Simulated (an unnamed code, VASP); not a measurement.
Given: the input of a run of the unnamed code on Mn2InN2.

Contents of input.yaml:

```yaml
crystal:
  lattice:
    - [2.8135598647, -1.6339513035, 0.0]
    - [2.8135598647, 1.6339513035, 0.0]
    - [-0.0231250348, 0.0, 7.5038295806]
  atoms:
    - { symbol: In, position: [0.0, 0.0, 0.5] }
    - { symbol: Mn, position: [0.666428, 0.666428, 0.885684], spin: 4.0 }
    - { symbol: Mn, position: [0.333572, 0.333572, 0.114316], spin: 4.0 }
    - { symbol: "N", position: [0.667954, 0.667954, 0.151896] }
    - { symbol: "N", position: [0.332046, 0.332046, 0.848104] }
hamiltonian:
  xc: pbe
  pseudopotentials: { kind: paw }
magnetization:
  spin_polarized: true
kpoints:
  mp_grid: { grid: [10, 10, 4] }
scf:
  occupations: { method: fermi_dirac, width: 0.05 }
output:
  forces: true
  stress: true
  eigenvalues: true
```

Potentials or basis: unnamed-code PAW.

Launch:

```console
$ dft run input.yaml --threads 2 --pin off --max-ram 5120MiB --backend cpu --events-out ev --progress --plain --runs-dir out
```

Question: Translate it to VASP 6.6.1. Potentials there: VASP PAW PBE potentials, release 64 (In_d, Mn_pv, N).

Answer: As run (the cutoff follows the program's own potentials):

The input INCAR:

```
PREC = Accurate ; ENCUT = 520
EDIFF = 1E-7 ; ISMEAR = -1
SIGMA = 0.05 ; LREAL = F
LASPH = T ; NELM = 120
ALGO = Normal ; ISIF = 2
LWAVE = F ; LCHARG = F
ISPIN = 2 ; MAGMOM = 0 4 4 0 0
LORBIT = 11 ; LMAXMIX = 4
GGA = PE ; NBANDS = 36
```

Contents of KPOINTS:

```
Automatic mesh
0
Gamma
  10 10 4
```

Contents of POSCAR:

```
Mn2InN2
1.0
    2.8135598647     -1.6339513035      0.0000000000
    2.8135598647      1.6339513035      0.0000000000
   -0.0231250348      0.0000000000      7.5038295806
In Mn N
1 2 2
Direct
    0.0000000000      0.0000000000      0.5000000000
    0.6664280000      0.6664280000      0.8856840000
    0.3335720000      0.3335720000      0.1143160000
    0.6679540000      0.6679540000      0.1518960000
    0.3320460000      0.3320460000      0.8481040000
```

Potentials or basis: VASP PAW PBE potentials, release 64 (In_d, Mn_pv, N).

The run is started by

```console
$ cat potpaw_PBE.64/In_d/POTCAR potpaw_PBE.64/Mn_pv/POTCAR potpaw_PBE.64/N/POTCAR > POTCAR
$ mpirun -np 1 vasp_std > vasp.out
```

Both were run:

|  | VASP | unnamed code | unnamed code less VASP |
| --- | --- | --- | --- |
| gap on the k mesh at the Fermi level (eV) | none | none | - |
| pressure (GPa) | -5.3 | -5.7 | -0.39 |
| largest component of the traceless stress (GPa) | 0.53 | 0.69 | +0.161 |
| rms of the force components (eV/Å) | 0.184 | 0.203 | +0.0196 |
| net moment per atom (μB) | 0.60 | 0.60 | 0.000 |
| size of the moment on the site where the two differ most (μB) | 1.57 | 1.37 | -0.203 |

Site moments also hang on the region over which each program counts them. Atom by atom the forces differ by 0.020 eV/Å (rms over components). A gap of «none» marks a metal or a gap that the smearing closes. The functional is the same, so the differences come from potentials, cutoffs and numerics. The two sets of potentials don't hold the same shells in valence.

Caveats: only a ferromagnetic start was run, and an antiferromagnetic order may lie lower in energy.

How long it took:

- unnamed code: 48 s of wall time on 2 threads of an Intel Xeon at 2.5 GHz (Skylake/Cascade Lake), started by `dft run input.yaml --threads 2 --pin off --max-ram 5120MiB --backend cpu --events-out ev --progress --plain --runs-dir out`.

Each run was timed once on a host shared with other jobs, which can slow it. A run may also have computed things that aren't shown. The unnamed code was a development build.
